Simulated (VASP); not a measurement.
# Sc3In (Pm-3m) in VASP: further runs

Sc3In is run at these levels: r2SCAN; tasks: single point, relaxation of cell and atoms.

All numbers are computed with VASP 6.6.1; they aren't measurements. Logs are shortened: lines on timing, memory, paths and dates and some standing lists are left out, and cuts for length are marked.

### Step 1. The cell of the first run

It takes space group Pm-3m (No. 221, cubic). Conventional cell: a = 4.533 Å, b = 4.533 Å, c = 4.533 Å, α = 90.00°, β = 90.00°, γ = 90.00°. Within 4.2 Å of Sc (site symmetry 4/mmm) lie 8 Sc at 3.21 Å and 4 In at 3.21 Å. Within 4.2 Å of In (site symmetry m-3m) lie 12 Sc at 3.21 Å.

### Step 2. Single point, r2SCAN

Contents of POSCAR:

```
Sc3In
1.0
    4.5329186651      0.0000000000      0.0000000000
    0.0000000000      4.5329186651      0.0000000000
    0.0000000000      0.0000000000      4.5329186651
Sc In
3 1
Direct
    0.5000000000      0.5000000000      0.0000000000
    0.5000000000      0.0000000000      0.5000000000
    0.0000000000      0.5000000000      0.5000000000
    0.0000000000      0.0000000000      0.0000000000
```

Contents of INCAR.step1:

```
SYSTEM = Sc3In
PREC     = Accurate       ! precision mode
ENCUT    = 520            ! plane-wave cutoff, eV
ISMEAR   = -1             ! smearing method
SIGMA    = 0.01           ! smearing width, eV
LREAL    = .FALSE.        ! projectors in reciprocal space
LASPH    = .TRUE.         ! aspherical terms in the spheres
NELM     = 100            ! most SCF steps
NBANDS   = 31             ! bands
GGA      = PE             ! functional
ALGO     = Normal         ! electronic algorithm
EDIFF    = 1E-4           ! SCF threshold, eV
LWAVE    = .TRUE.         ! write WAVECAR
LCHARG   = .FALSE.        ! write CHGCAR
```

Contents of INCAR.step2:

```
SYSTEM = Sc3In
PREC     = Accurate       ! precision mode
ENCUT    = 520            ! plane-wave cutoff, eV
EDIFF    = 1E-6           ! SCF threshold, eV
ISMEAR   = -1             ! smearing method
SIGMA    = 0.01           ! smearing width, eV
LREAL    = .FALSE.        ! projectors in reciprocal space
LASPH    = .TRUE.         ! aspherical terms in the spheres
NELM     = 100            ! most SCF steps
ALGO     = Normal         ! electronic algorithm
ISIF     = 2              ! what is computed and relaxed
LWAVE    = .FALSE.        ! write WAVECAR
LCHARG   = .FALSE.        ! write CHGCAR
METAGGA  = R2SCAN         ! meta-GGA
LMIXTAU  = .TRUE.       
NBANDS   = 31             ! bands
ISTART   = 1
```

Contents of KPOINTS:

```
regular mesh
0
G
  5 5 5
  0 0 0
```

Potentials or basis: VASP PAW PBE potentials, release 64 (Sc_sv, In_d).

Started as:

```bash
cat potpaw_PBE.64/Sc_sv/POTCAR potpaw_PBE.64/In_d/POTCAR > POTCAR
cp INCAR.step1 INCAR
mpirun -np 1 vasp_std > vasp.out
cp INCAR.step2 INCAR
mpirun -np 1 vasp_std > vasp.out
```

OUTCAR:

```text
SYSTEM = Sc3In
   PREC = Accurate
   ENCUT = 520
   EDIFF = 1E-6
   ISMEAR = -1
   LREAL = .FALSE.
   LASPH = .TRUE.
   NELM = 100
   ISIF = 2
   METAGGA = R2SCAN
   ISTART = 1

 ion  position               nearest neighbor table
   1  0.500  0.500  0.000-   2 3.21   3 3.21   4 3.21   2 3.21   3 3.21   2 3.21   4 3.21   2 3.21
                             3 3.21   4 3.21   3 3.21   4 3.21
   2  0.500  0.000  0.500-   1 3.21   3 3.21   4 3.21   1 3.21   4 3.21   1 3.21   3 3.21   1 3.21
                             3 3.21   4 3.21   4 3.21   3 3.21
   3  0.000  0.500  0.500-   1 3.21   2 3.21   4 3.21   1 3.21   4 3.21   2 3.21   4 3.21   4 3.21
                             1 3.21   2 3.21   1 3.21   2 3.21
   4  0.000  0.000  0.000-   1 3.21   2 3.21   3 3.21   2 3.21   3 3.21   1 3.21   3 3.21   3 3.21
                             1 3.21   2 3.21   2 3.21   1 3.21

  LATTYP: Found a simple cubic cell.
 ALAT       =     4.5329186651

  Lattice vectors:

 A1 = (   4.5329186651,   0.0000000000,   0.0000000000)
 A2 = (   0.0000000000,   4.5329186651,   0.0000000000)
 A3 = (   0.0000000000,   0.0000000000,   4.5329186651)

Analysis of symmetry for initial positions (statically):
=====================================================================
 Subroutine PRICEL returns:
 Original cell was already a primitive cell.

 Routine SETGRP: Setting up the symmetry group for a
 simple cubic supercell.

 Subroutine GETGRP returns: Found 48 space group operations
 (whereof 48 operations were pure point group operations)
 out of a pool of 48 trial point group operations.

The static configuration has the point symmetry O_h .

Analysis of symmetry for dynamics (positions and initial velocities):
=====================================================================
 Subroutine PRICEL returns:
 Original cell was already a primitive cell.

 Routine SETGRP: Setting up the symmetry group for a
 simple cubic supercell.

 Subroutine GETGRP returns: Found 48 space group operations
 (whereof 48 operations were pure point group operations)
 out of a pool of 48 trial point group operations.

The dynamic configuration has the point symmetry O_h .

 Subroutine INISYM returns: Found 48 space group operations
 (whereof 48 operations are pure point group operations),
 and found     1 'primitive' translations

----------------------------------------------------------------------------------------

                                     Primitive cell

  volume of cell :      93.1395

  direct lattice vectors                    reciprocal lattice vectors
     4.532918665  0.000000000  0.000000000     0.220608415  0.000000000  0.000000000
     0.000000000  4.532918665  0.000000000     0.000000000  0.220608415  0.000000000
     0.000000000  0.000000000  4.532918665     0.000000000  0.000000000  0.220608415

  length of vectors
     4.532918665  4.532918665  4.532918665     0.220608415  0.220608415  0.220608415

  position of ions in fractional coordinates (direct lattice)
     0.500000000  0.500000000  0.000000000
     0.500000000  0.000000000  0.500000000
     0.000000000  0.500000000  0.500000000
     0.000000000  0.000000000  0.000000000

  ion indices of the primitive-cell ions
   primitive index   ion index
                 1           1
                 2           2
                 3           3
                 4           4

----------------------------------------------------------------------------------------

 KPOINTS: regular mesh

Automatic generation of k-mesh.
 Grid dimensions read from file:
 generate k-points for:    5    5    5

 Generating k-lattice:

  Cartesian coordinates                     Fractional coordinates (reciprocal lattice)
     0.044121683  0.000000000  0.000000000     0.200000000  0.000000000  0.000000000
     0.000000000  0.044121683  0.000000000     0.000000000  0.200000000  0.000000000
     0.000000000  0.000000000  0.044121683     0.000000000  0.000000000  0.200000000

  Length of vectors
     0.044121683  0.044121683  0.044121683

  Shift w.r.t. Gamma in fractional coordinates (k-lattice)
     0.000000000  0.000000000  0.000000000

 Subroutine IBZKPT returns following result:
 ===========================================

 Found     10 irreducible k-points:

 Following reciprocal coordinates:
            Coordinates               Weight
  0.000000  0.000000  0.000000      1.000000
  0.200000  0.000000  0.000000      6.000000
  0.400000  0.000000  0.000000      6.000000
  0.200000  0.200000  0.000000     12.000000
  0.400000  0.200000  0.000000     24.000000
  0.400000  0.400000  0.000000     12.000000
  0.200000  0.200000  0.200000      8.000000
  0.400000  0.200000  0.200000     24.000000
  0.400000  0.400000  0.200000     24.000000
  0.400000  0.400000  0.400000      8.000000
   k-points           NKPTS =     10   k-points in BZ     NKDIM =     10   number of bands    NBANDS=     31
[... 71 lines left out ...]

 k-point     1 :       0.0000    0.0000    0.0000
  band No.  band energies     occupation
      1     -46.4601      2.00000
      2     -46.3836      2.00000
      3     -46.3836      2.00000
      4     -24.2510      2.00000
      5     -24.2510      2.00000
      6     -24.2510      2.00000
[... 23 lines left out ...]
     30       7.7651      0.00000
     31       8.8040      0.00000

 k-point     2 :       0.2000    0.0000    0.0000
  band No.  band energies     occupation
      1     -46.4537      2.00000
      2     -46.3899      2.00000
      3     -46.3835      2.00000
      4     -24.2335      2.00000
      5     -24.2335      2.00000
      6     -24.2250      2.00000
[... 23 lines left out ...]
     30       8.0168      0.00000
     31       8.4288      0.00000

 k-point     3 :       0.4000    0.0000    0.0000
  band No.  band energies     occupation
      1     -46.4387      2.00000
      2     -46.4048      2.00000
      3     -46.3834      2.00000
      4     -24.1965      2.00000
      5     -24.1965      2.00000
      6     -24.1595      2.00000
[... 23 lines left out ...]
     30       7.8182      0.00000
     31       7.8193      0.00000

 k-point     4 :       0.2000    0.2000    0.0000
  band No.  band energies     occupation
      1     -46.4477      2.00000
      2     -46.3923      2.00000
      3     -46.3869      2.00000
      4     -24.2438      2.00000
      5     -24.2156      2.00000
      6     -24.1828      2.00000
[... 23 lines left out ...]
     30       8.1027      0.00000
     31       8.2056      0.00000

 k-point     5 :       0.4000    0.2000    0.0000
  band No.  band energies     occupation
      1     -46.4337      2.00000
      2     -46.4048      2.00000
      3     -46.3881      2.00000
      4     -24.2164      2.00000
      5     -24.1767      2.00000
      6     -24.1644      2.00000
[... 23 lines left out ...]
     30       8.0183      0.00000
     31       8.0524      0.00000

 k-point     6 :       0.4000    0.4000    0.0000
  band No.  band energies     occupation
      1     -46.4212      2.00000
      2     -46.4063      2.00000
      3     -46.3987      2.00000
      4     -24.2373      2.00000
      5     -24.1899      2.00000
      6     -24.1303      2.00000
[... 23 lines left out ...]
     30       7.7251      0.00000
     31       7.8125      0.00000

 k-point     7 :       0.2000    0.2000    0.2000
  band No.  band energies     occupation
      1     -46.4423      2.00000
      2     -46.3922      2.00000
      3     -46.3922      2.00000
      4     -24.2624      2.00000
      5     -24.1799      2.00000
      6     -24.1799      2.00000
[... 23 lines left out ...]
     30       7.9146      0.00000
     31       8.2901      0.00000

 k-point     8 :       0.4000    0.2000    0.2000
  band No.  band energies     occupation
      1     -46.4295      2.00000
      2     -46.4049      2.00000
      3     -46.3921      2.00000
      4     -24.2476      2.00000
      5     -24.1836      2.00000
      6     -24.1765      2.00000
[... 23 lines left out ...]
     30       7.7891      0.00000
     31       7.9712      0.00000

 k-point     9 :       0.4000    0.4000    0.2000
  band No.  band energies     occupation
      1     -46.4190      2.00000
      2     -46.4062      2.00000
      3     -46.4008      2.00000
      4     -24.2611      2.00000
      5     -24.2286      2.00000
      6     -24.1816      2.00000
[... 23 lines left out ...]
     30       7.7826      0.00000
     31       7.8144      0.00000

 k-point    10 :       0.4000    0.4000    0.4000
  band No.  band energies     occupation
      1     -46.4134      2.00000
      2     -46.4061      2.00000
      3     -46.4061      2.00000
      4     -24.3100      2.00000
      5     -24.2313      2.00000
      6     -24.2296      2.00000
[... 23 lines left out ...]
     30       7.7795      0.00000
     31       7.7796      0.00000

------------------------ aborting loop because EDIFF is reached ----------------------------------------

  FORCE on cell =-STRESS in cart. coord.  units (eV):
  Direction    XX          YY          ZZ          XY          YZ          ZX
  --------------------------------------------------------------------------------------
  -------------------------------------------------------------------------------------
  Total        0.0897266      0.0897266      0.0897266      0.0000000      0.0000000     -0.0000000
  in kB        1.5434702      1.5434702      1.5434702      0.0000000      0.0000000     -0.0000000
  external PRESSURE =       1.5434702 kB  Pullay stress =       0.0000000 kB

 VOLUME and BASIS-vectors are now :
 -----------------------------------------------------------------------------
  energy-cutoff  :      520.00
  volume of cell :       93.14
      direct lattice vectors                 reciprocal lattice vectors
     4.532918665  0.000000000  0.000000000     0.220608415  0.000000000  0.000000000
     0.000000000  4.532918665  0.000000000     0.000000000  0.220608415  0.000000000
     0.000000000  0.000000000  4.532918665     0.000000000  0.000000000  0.220608415

 POSITION                                       TOTAL-FORCE (eV/Angst)
 -----------------------------------------------------------------------------------
      2.26646      2.26646      0.00000         0.000000      0.000000      0.000000
      2.26646      0.00000      2.26646         0.000000      0.000000      0.000000
      0.00000      2.26646      2.26646         0.000000      0.000000      0.000000
      0.00000      0.00000      0.00000         0.000000      0.000000      0.000000
 -----------------------------------------------------------------------------------
    total drift:                                0.000000      0.000000      0.000000

  FREE ENERGIE OF THE ION-ELECTRON SYSTEM (eV)
  ---------------------------------------------------
  free  energy   TOTEN  =       -57.9771977917 eV

  energy  without entropy=      -57.9723880875  energy(sigma->0) =      -57.97479294
```

It took 2.1 min on 1 thread of Oxide Virtual Turin-like, shared host; peak memory 0.18 GiB.

Results:

| Property | Result |
| --- | --- |
| Free energy | -57.9772 eV |
| Pressure | 0.2 GPa |
| Band gap on the k mesh | zero (bands 23 and 24 overlap by 0.89 eV) |

Levels at points of the mesh, in eV from the Fermi level:
```tsv
k point	band 19	band 20	band 21	band 22	band 23	band 24	band 25	band 26	band 27	band 28
(0.00, 0.00, 0.00)	-2.66	-0.81	-0.81	-0.32	-0.32	-0.32	0.24	0.24	0.24	2.33
```

Caveat: the PAW data sets were made with another functional, which shifts forces and pressure a little; spin-orbit coupling is left out, which moves the levels of the heavy elements.

### Step 3. Single point, r2SCAN

POSCAR is that of step 2.

Contents of INCAR.step1:

```
SYSTEM = Sc3In
PREC = Accurate ; ENCUT = 520
ISMEAR = -1 ; SIGMA = 0.01
LREAL = .FALSE. ; LASPH = .TRUE.
NELM = 100 ; NBANDS = 31
GGA = PE ; ALGO = Normal
EDIFF = 1E-4 ; LWAVE = .TRUE.
LCHARG = .FALSE.
```

Contents of INCAR.step2:

```
SYSTEM = Sc3In
PREC = Accurate ; ENCUT = 520
EDIFF = 1E-6 ; ISMEAR = -1
SIGMA = 0.01 ; LREAL = .FALSE.
LASPH = .TRUE. ; NELM = 100
ALGO = Normal ; ISIF = 2
LWAVE = .FALSE. ; LCHARG = .FALSE.
METAGGA = R2SCAN ; LMIXTAU = .TRUE.
NBANDS = 31 ; ISTART = 1
```

Contents of KPOINTS:

```
Automatic mesh
0
G
  7 7 7
  0 0 0
```

Potentials or basis: VASP PAW PBE potentials, release 64 (Sc_sv, In_d).

Started as:

```bash
cat potpaw_PBE.64/Sc_sv/POTCAR potpaw_PBE.64/In_d/POTCAR > POTCAR
cp INCAR.step1 INCAR
mpirun -np 1 vasp_std > vasp.out
cp INCAR.step2 INCAR
mpirun -np 1 vasp_std > vasp.out
```

It took 3.5 min on 1 thread of Oxide Virtual Turin-like, shared host; peak memory 0.2 GiB.

It converged, with:

| Quantity | Value |
| --- | --- |
| Free energy | -58.0126 eV |
| Pressure | -0.1 GPa |
| Band gap on the k mesh | zero (bands 23 and 24 overlap by 1.00 eV) |

Levels at points of the mesh, in eV from the Fermi level:
```csv
k point,band 21,band 22,band 23,band 24,band 25,band 26
"(0.00, 0.00, 0.00)",-0.74,-0.25,-0.25,-0.25,0.31,0.31
```

Caveat: the PAW data sets were made with another functional, which shifts forces and pressure a little; spin-orbit coupling is left out, which moves the levels of the heavy elements.

### Step 4. Relaxation of cell and atoms, r2SCAN

Contents of POSCAR:

```
Sc3In
1.0
    4.5304090000      0.0000000000      0.0000000000
    0.0000000000      4.5304090000      0.0000000000
    0.0000000000      0.0000000000      4.5304090000
Sc In
3 1
Direct
    0.5000000000      0.5000000000      0.0000000000
    0.5000000000      0.0000000000      0.5000000000
    0.0000000000      0.5000000000      0.5000000000
    0.0000000000      0.0000000000      0.0000000000
```

Contents of INCAR.step1:

```
ALGO = Normal ; EDIFF = 1E-4
ENCUT = 600 ; GGA = PE
ISMEAR = -1 ; LASPH = True
LCHARG = False ; LREAL = False
LWAVE = True ; NELM = 60
PREC = Accurate ; SIGMA = 0.01
```

Contents of INCAR.step2:

```
ALGO = Normal ; EDIFF = 1E-6
EDIFFG = -0.02 ; ENCUT = 600
IBRION = 2 ; ISIF = 3
ISMEAR = -1 ; ISTART = 1
LASPH = True ; LCHARG = False
LMIXTAU = True ; LREAL = False
LWAVE = False ; METAGGA = R2SCAN
NELM = 60 ; NSW = 60
PREC = Accurate ; SIGMA = 0.01
```

Contents of KPOINTS:

```
k-points
0
Gamma
  5 5 5
```

Started as:

```bash
cat potpaw_PBE.64/Sc_sv/POTCAR potpaw_PBE.64/In_d/POTCAR > POTCAR
cp INCAR.step1 INCAR
mpirun -np 1 vasp_std > vasp.out
cp INCAR.step2 INCAR
mpirun -np 1 vasp_std > vasp.out
```

Wall time 2.7 min (1 thread of Oxide Virtual Turin-like, shared host); peak memory 0.21 GiB.

It converged, with:

- Free energy: -57.9797 eV
- Relaxed volume: 23.40 Å³/atom
- Relaxed cell: a = 4.540 Å, b = 4.540 Å, c = 4.540 Å, α = 90.00°, β = 90.00°, γ = 90.00°
- Space group after relaxing (to 0.1 Å): Pm-3m (No. 221)
- Energy gained by relaxing: 0.1 meV/atom
- Ionic steps: 2
- Pressure after relaxing: -0.1 GPa
- Band gap on the k mesh: zero (bands 23 and 24 overlap by 0.89 eV)

Step by step:
| step | energy change (eV) | largest force (eV/Å) | pressure (GPa) | volume (Å³) |
| --- | --- | --- | --- | --- |
| 1 | 0.0000 | 0.0000 | 0.31 | 92.98 |
| 2 | -0.0003 | 0.0000 | -0.12 | 93.58 |

Final structure:
```
CELL_PARAMETERS angstrom
4.54011 0.00000 0.00000
0.00000 4.54011 0.00000
0.00000 0.00000 4.54011
ATOMIC_POSITIONS crystal
Sc 0.50000 0.50000 0.00000
Sc 0.50000 0.00000 0.50000
Sc 0.00000 0.50000 0.50000
In 0.00000 0.00000 0.00000
```

Levels at points of the mesh, in eV from the Fermi level:
| k point | band 21 | band 22 | band 23 | band 24 | band 25 | band 26 |
| --- | --- | --- | --- | --- | --- | --- |
| (0.00, 0.00, 0.00) | -0.81 | -0.31 | -0.31 | -0.31 | 0.23 | 0.23 |

Caveat: the PAW data sets were made with another functional, which shifts forces and pressure a little; spin-orbit coupling is left out, which moves the levels of the heavy elements.

### Step 5. Summary

| task | cell | k mesh | cutoff (eV) | gap on the mesh (eV) | pressure (GPa) |
| --- | --- | --- | --- | --- | --- |
| single point | a = 4.533 Å, 4 atoms | 5 × 5 × 5 | 520 | none | 0.2 |
| single point | a = 4.533 Å, 4 atoms | 7 × 7 × 7 | 520 | none | -0.1 |
| relaxation of cell and atoms | relaxed from a = 4.530 Å, 4 atoms | 5 × 5 × 5 | 600 | none | -0.1 |

Alike in all rows: level r2SCAN; potentials or basis VASP PAW PBE potentials, release 64 (Sc_sv, In_d); no spin polarisation; smearing fermi-dirac 0.01 eV.

Caveats: the PAW data sets were made with another functional, which shifts forces and pressure a little; spin-orbit coupling is left out, which moves the levels of the heavy elements.

Absolute energies hang on the potentials; compare differences alone.
